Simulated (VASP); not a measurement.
# Cs3TlCl6 (Fm-3m) in VASP: single point with PBEsol

Aim: the single point of Cs3TlCl6 with PBEsol.

Program: VASP 6.6.1. These are calculated values, not measurements. Logs are shortened: lines on timing, memory, paths and dates and some standing lists are left out, and cuts for length are marked.

## 1. The cell of the first run

The structure is cubic, space group Fm-3m (No. 225). The conventional cell has a = 11.761 Å, b = 11.761 Å, c = 11.761 Å, α = 90.00°, β = 90.00°, γ = 90.00°. Cs (site symmetry -43m) has 12 Cl at 4.17 Å and 4 Cs at 5.09 Å and 4 Tl at 5.09 Å within 5.5 Å. Cs (site symmetry m-3m) has 6 Cl at 3.26 Å within 4.3 Å. Within 3.5 Å of Tl (site symmetry m-3m) lie 6 Cl at 2.62 Å. Cl (site symmetry 4mm) has 1 Tl at 2.62 Å and 1 Cs at 3.26 Å within 3.5 Å.

## 2. Single point, PBEsol

INCAR reads:

```
ALGO     = Normal         # electronic algorithm
EDIFF    = 1E-6           # SCF threshold, eV
ENCUT    = 520            # plane-wave cutoff, eV
GGA      = PS             # functional
ISIF     = 2              # what is computed and relaxed
ISMEAR   = 0              # smearing method
LASPH    = T              # aspherical terms in the spheres
LCHARG   = F              # write CHGCAR
LREAL    = F              # projectors in reciprocal space
LWAVE    = F              # write WAVECAR
NBANDS   = 52             # bands
NELM     = 80             # most SCF steps
PREC     = Accurate       # precision mode
SIGMA    = 0.01           # smearing width, eV
```

KPOINTS reads:

```
k-points
0
Gamma
  3 3 3
```

POSCAR reads:

```
Cs3TlCl6
1.0
    0.0000000000      5.8804150000      5.8804150000
    5.8804150000      0.0000000000      5.8804150000
    5.8804150000      5.8804150000      0.0000000000
Cs Tl Cl
3 1 6
Direct
    0.7500000000      0.7500000000      0.7500000000
    0.2500000000      0.2500000000      0.2500000000
    0.5000000000      0.5000000000      0.5000000000
    0.0000000000      0.0000000000      0.0000000000
    0.7768170000      0.2231830000      0.2231830000
    0.2231830000      0.2231830000      0.7768170000
    0.2231830000      0.7768170000      0.7768170000
    0.2231830000      0.7768170000      0.2231830000
    0.7768170000      0.2231830000      0.7768170000
    0.7768170000      0.7768170000      0.2231830000
```

Potentials or basis: VASP PAW PBE potentials, release 64 (Cs_sv, Tl_d, Cl).

The run is started by

```
cat potpaw_PBE.64/Cs_sv/POTCAR potpaw_PBE.64/Tl_d/POTCAR potpaw_PBE.64/Cl/POTCAR > POTCAR
mpirun -np 1 vasp_std > vasp.out
```

OUTCAR:

```text
EDIFF = 1E-6
   ENCUT = 520
   GGA = PS
   ISIF = 2
   ISMEAR = 0
   LASPH = T
   LREAL = F
   NELM = 80
   PREC = Accurate

 ion  position               nearest neighbor table
   1  0.750  0.750  0.750-
   2  0.250  0.250  0.250-
   3  0.500  0.500  0.500-
   4  0.000  0.000  0.000-   5 2.62   6 2.62   7 2.62   8 2.62   9 2.62  10 2.62
   5  0.777  0.223  0.223-   4 2.62
   6  0.223  0.223  0.777-   4 2.62
   7  0.223  0.777  0.777-   4 2.62
   8  0.223  0.777  0.223-   4 2.62
   9  0.777  0.223  0.777-   4 2.62
  10  0.777  0.777  0.223-   4 2.62

  LATTYP: Found a face centered cubic cell.
 ALAT       =    11.7608300000

  Lattice vectors:

 A1 = (   0.0000000000,   5.8804150000,   5.8804150000)
 A2 = (   5.8804150000,   0.0000000000,   5.8804150000)
 A3 = (   5.8804150000,   5.8804150000,   0.0000000000)

Analysis of symmetry for initial positions (statically):
=====================================================================
 Subroutine PRICEL returns:
 Original cell was already a primitive cell.

 Routine SETGRP: Setting up the symmetry group for a
 face centered cubic supercell.

 Subroutine GETGRP returns: Found 48 space group operations
 (whereof 48 operations were pure point group operations)
 out of a pool of 48 trial point group operations.

The static configuration has the point symmetry O_h .

Analysis of symmetry for dynamics (positions and initial velocities):
=====================================================================
 Subroutine PRICEL returns:
 Original cell was already a primitive cell.

 Routine SETGRP: Setting up the symmetry group for a
 face centered cubic supercell.

 Subroutine GETGRP returns: Found 48 space group operations
 (whereof 48 operations were pure point group operations)
 out of a pool of 48 trial point group operations.

The dynamic configuration has the point symmetry O_h .

 Subroutine INISYM returns: Found 48 space group operations
 (whereof 48 operations are pure point group operations),
 and found     1 'primitive' translations

----------------------------------------------------------------------------------------

                                     Primitive cell

  volume of cell :     406.6810

  direct lattice vectors                    reciprocal lattice vectors
     0.000000000  5.880415000  5.880415000    -0.085028012  0.085028012  0.085028012
     5.880415000  0.000000000  5.880415000     0.085028012 -0.085028012  0.085028012
     5.880415000  5.880415000  0.000000000     0.085028012  0.085028012 -0.085028012

  length of vectors
     8.316162645  8.316162645  8.316162645     0.147272838  0.147272838  0.147272838

  position of ions in fractional coordinates (direct lattice)
     0.750000000  0.750000000  0.750000000
     0.250000000  0.250000000  0.250000000
     0.500000000  0.500000000  0.500000000
     0.000000000  0.000000000  0.000000000
     0.776817000  0.223183000  0.223183000
     0.223183000  0.223183000  0.776817000
     0.223183000  0.776817000  0.776817000
     0.223183000  0.776817000  0.223183000
     0.776817000  0.223183000  0.776817000
     0.776817000  0.776817000  0.223183000

  ion indices of the primitive-cell ions
   primitive index   ion index
                 1           1
                 2           2
                 3           3
                 4           4
                 5           5
                 6           6
                 7           7
                 8           8
                 9           9
                10          10

----------------------------------------------------------------------------------------

 KPOINTS: k-points

Automatic generation of k-mesh.
 Grid dimensions read from file:
 generate k-points for:    3    3    3

 Generating k-lattice:

  Cartesian coordinates                     Fractional coordinates (reciprocal lattice)
    -0.028342671  0.028342671  0.028342671     0.333333333  0.000000000  0.000000000
     0.028342671 -0.028342671  0.028342671     0.000000000  0.333333333  0.000000000
     0.028342671  0.028342671 -0.028342671     0.000000000  0.000000000  0.333333333

  Length of vectors
     0.049090946  0.049090946  0.049090946

  Shift w.r.t. Gamma in fractional coordinates (k-lattice)
     0.000000000  0.000000000  0.000000000

 Subroutine IBZKPT returns following result:
 ===========================================

 Found      4 irreducible k-points:

 Following reciprocal coordinates:
            Coordinates               Weight
  0.000000  0.000000  0.000000      1.000000
  0.333333  0.000000  0.000000      8.000000
  0.333333  0.333333  0.000000      6.000000
 -0.333333  0.333333  0.000000     12.000000
   k-points           NKPTS =      4   k-points in BZ     NKDIM =      4   number of bands    NBANDS=     52
   number of dos      NEDOS =    301   number of ions     NIONS =     10
   total plane-waves  NPLWV = 262144
   dimension x,y,z NGX =    64 NGY =   64 NGZ =   64
   dimension x,y,z NGXF=   128 NGYF=  128 NGZF=  128
   ions per type =               3   1   6
   NGX,Y,Z   is equivalent  to a cutoff of  12.79, 12.79, 12.79 a.u.
   NGXF,Y,Z  is equivalent  to a cutoff of  25.59, 25.59, 25.59 a.u.
 SYSTEM =  unknown system
   PREC   = accura    normal or accurate (medium, high low for compatibility)
   ISTART =      0    job   : 0-new  1-cont  2-samecut
   ICHARG =      2    charge: 1-file 2-atom 10-const
   ISPIN  =      1    spin polarized calculation?
   LNONCOLLINEAR =      F non collinear calculations
   LSORBIT =      F    spin-orbit coupling
   LASPH  =      T    aspherical Exc in radial PAW
   ENCUT  =  520.0 eV  38.22 Ry    6.18 a.u.  15.46 15.46 15.46*2*pi/ulx,y,z
   NELM   =     80;   NELMIN=  2; NELMDL= -5     # of ELM steps
   EDIFF  = 0.1E-05   stopping-criterion for ELM
   LREAL  =      F    real-space projection
   EDIFFG = 0.1E-04   stopping-criterion for IOM
   NSW    =      0    number of steps for IOM
   IBRION =     -1    ionic relax: 0-MD 1-quasi-New 2-CG
   NFREE  =      0    steps in history (QN), initial steepest desc. (CG)
   ISIF   =      2    stress and relaxation
   ISYM   =      2    0-nonsym 1-usesym 2-fastsym
   POTIM  = 0.5000    time-step for ionic-motion
   TEBEG  =    0.0;   TEEND  =   0.0 temperature during run
   PSTRESS=    0.0 pullay stress
   NELECT =      82.0000    total number of electrons
   NUPDOWN=      -1.0000    fix difference up-down
   EMIN   =  10.00;   EMAX   =-10.00  energy-range for DOS
   EFERMI =   0.00;   METHOD = LEGACY
   ISMEAR =     0;   SIGMA  =   0.01  broadening in eV -4-tet -1-fermi 0-gaus
   EFERMI_NEDOS =   21; number of points for ismear=-14 and -15
   IALGO  =     38    algorithm
   IMIX   =      4    mixing-type and parameters
     AMIX     =   0.40;   BMIX     =  1.00
     AMIX_MAG =   1.60;   BMIX_MAG =  1.00
  volume/ion in A,a.u.               =      40.67       274.44
  Fermi-wavevector in a.u.,A,eV,Ry     =   0.959978  1.814096 12.538566  0.921559
  Thomas-Fermi vector in A             =   2.089222
   LORBIT       =      0    0 simple, 1 ext, 2 COOP (PROOUT), +10 PAW based schemes
   GGA     = PS    functional components
   LHFCALC =     F    Hartree Fock is set to
   AEXX    =    0.0000 exact exchange contribution
   IVDW    =     0    specifies the selected vdW correction
   LEPSILON=     F    determine dielectric tensor
   LRPA    =     F    only Hartree local field effects (RPA)
 non-spin polarized calculation
 Gauss-broadening in eV      SIGMA  =   0.01
  energy-cutoff  :      520.00
  volume of cell :      406.68
 maximum number of plane-waves:     10975
 NGX is ok and might be reduce to    64
   NGX = 31   NGY = 31   NGZ = 31

 number of electron      81.9999986 magnetization

 Free energy of the ion-electron system (eV)
  ---------------------------------------------------
  ext. energy  EPLUGINS =         0.00000000
  ---------------------------------------------------
  free energy    TOTEN  =       -32.06308412 eV

  energy without entropy =      -32.06308412  energy(sigma->0) =      -32.06308412

 E-fermi :  -1.3093     XC(G=0):  -7.3069

 val. band max:       -1.4364917990   @ k =   0.0000   0.0000   0.0000
 cond. band min:       1.0088947374   @ k =   0.0000   0.0000   0.0000
 fundamental gap:      2.4453865364
 Fermi energy:        -1.3092763205

 k-point     1 :       0.0000    0.0000    0.0000
  band No.  band energies     occupation
      1     -21.0619      2.00000
      2     -21.0596      2.00000
      3     -20.2855      2.00000
      4     -14.2717      2.00000
      5     -14.0135      2.00000
      6     -14.0135      2.00000
[... 44 lines left out ...]
     51       5.2768      0.00000
     52       5.3702      0.00000

 k-point     2 :       0.3333    0.0000    0.0000
  band No.  band energies     occupation
      1     -21.0612      2.00000
      2     -21.0601      2.00000
      3     -20.2855      2.00000
      4     -14.2866      2.00000
      5     -14.0300      2.00000
      6     -14.0300      2.00000
[... 44 lines left out ...]
     51       5.6013      0.00000
     52       6.2160      0.00000

 k-point     3 :       0.3333    0.3333    0.0000
  band No.  band energies     occupation
      1     -21.0612      2.00000
      2     -21.0600      2.00000
      3     -20.2855      2.00000
      4     -14.2772      2.00000
      5     -14.0255      2.00000
      6     -14.0127      2.00000
[... 44 lines left out ...]
     51       5.9173      0.00000
     52       6.1015      0.00000

 k-point     4 :      -0.3333    0.3333    0.0000
  band No.  band energies     occupation
      1     -21.0606      2.00000
      2     -21.0606      2.00000
      3     -20.2855      2.00000
      4     -14.2824      2.00000
      5     -14.0298      2.00000
      6     -14.0193      2.00000
[... 44 lines left out ...]
     51       5.9053      0.00000
     52       6.0051      0.00000

------------------------ aborting loop because EDIFF is reached ----------------------------------------

  FORCE on cell =-STRESS in cart. coord.  units (eV):
  Direction    XX          YY          ZZ          XY          YZ          ZX
  --------------------------------------------------------------------------------------
  -------------------------------------------------------------------------------------
  Total       -2.7819461     -2.7819461     -2.7819461      0.0000000      0.0000000     -0.0000000
  in kB      -10.9598691    -10.9598691    -10.9598691      0.0000000      0.0000000     -0.0000000
  external PRESSURE =     -10.9598691 kB  Pullay stress =       0.0000000 kB

 VOLUME and BASIS-vectors are now :
 -----------------------------------------------------------------------------
  energy-cutoff  :      520.00
  volume of cell :      406.68
      direct lattice vectors                 reciprocal lattice vectors
     0.000000000  5.880415000  5.880415000    -0.085028012  0.085028012  0.085028012
     5.880415000  0.000000000  5.880415000     0.085028012 -0.085028012  0.085028012
     5.880415000  5.880415000  0.000000000     0.085028012  0.085028012 -0.085028012

 POSITION                                       TOTAL-FORCE (eV/Angst)
 -----------------------------------------------------------------------------------
      8.82062      8.82062      8.82062        -0.000000      0.000000     -0.000000
      2.94021      2.94021      2.94021         0.000000      0.000000      0.000000
      5.88042      5.88042      5.88042        -0.000000      0.000000      0.000000
      0.00000      0.00000      0.00000        -0.000000      0.000000     -0.000000
      2.62482      5.88042      5.88042        -0.156537      0.000000      0.000000
      5.88042      5.88042      2.62482        -0.000000      0.000000     -0.156537
      9.13601      5.88042      5.88042         0.156537      0.000000      0.000000
      5.88042      2.62482      5.88042        -0.000000     -0.156537      0.000000
      5.88042      9.13601      5.88042        -0.000000      0.156537      0.000000
      5.88042      5.88042      9.13601        -0.000000      0.000000      0.156537
 -----------------------------------------------------------------------------------
    total drift:                                0.000000      0.000000      0.000000

  FREE ENERGIE OF THE ION-ELECTRON SYSTEM (eV)
  ---------------------------------------------------
  free  energy   TOTEN  =       -32.0630841159 eV

  energy  without entropy=      -32.0630841159  energy(sigma->0) =      -32.06308412
```

Run time: 2.9 min. Hardware: 1 thread of Oxide Virtual Turin-like, shared host; peak memory 0.57 GiB.

Results:

```yaml
Free_energy: -32.0631 eV
Pressure: -1.1 GPa
Largest_force: 0.157 eV/Å
Band_gap_on_the_k_mesh: 2.45 eV, direct
```

Forces in eV/Å, atoms in the order of the input:
```
Cs   0.000  0.000  0.000
Cs   0.000  0.000  0.000
Cs   0.000  0.000  0.000
Tl   0.000  0.000  0.000
Cl  -0.157  0.000  0.000
Cl   0.000  0.000 -0.157
Cl   0.157  0.000  0.000
Cl   0.000 -0.157  0.000
Cl   0.000  0.157  0.000
Cl   0.000  0.000  0.157
```

Caveat: the PAW data sets were made with another functional, which shifts forces and pressure a little; spin-orbit coupling is left out, which moves the levels of the heavy elements.
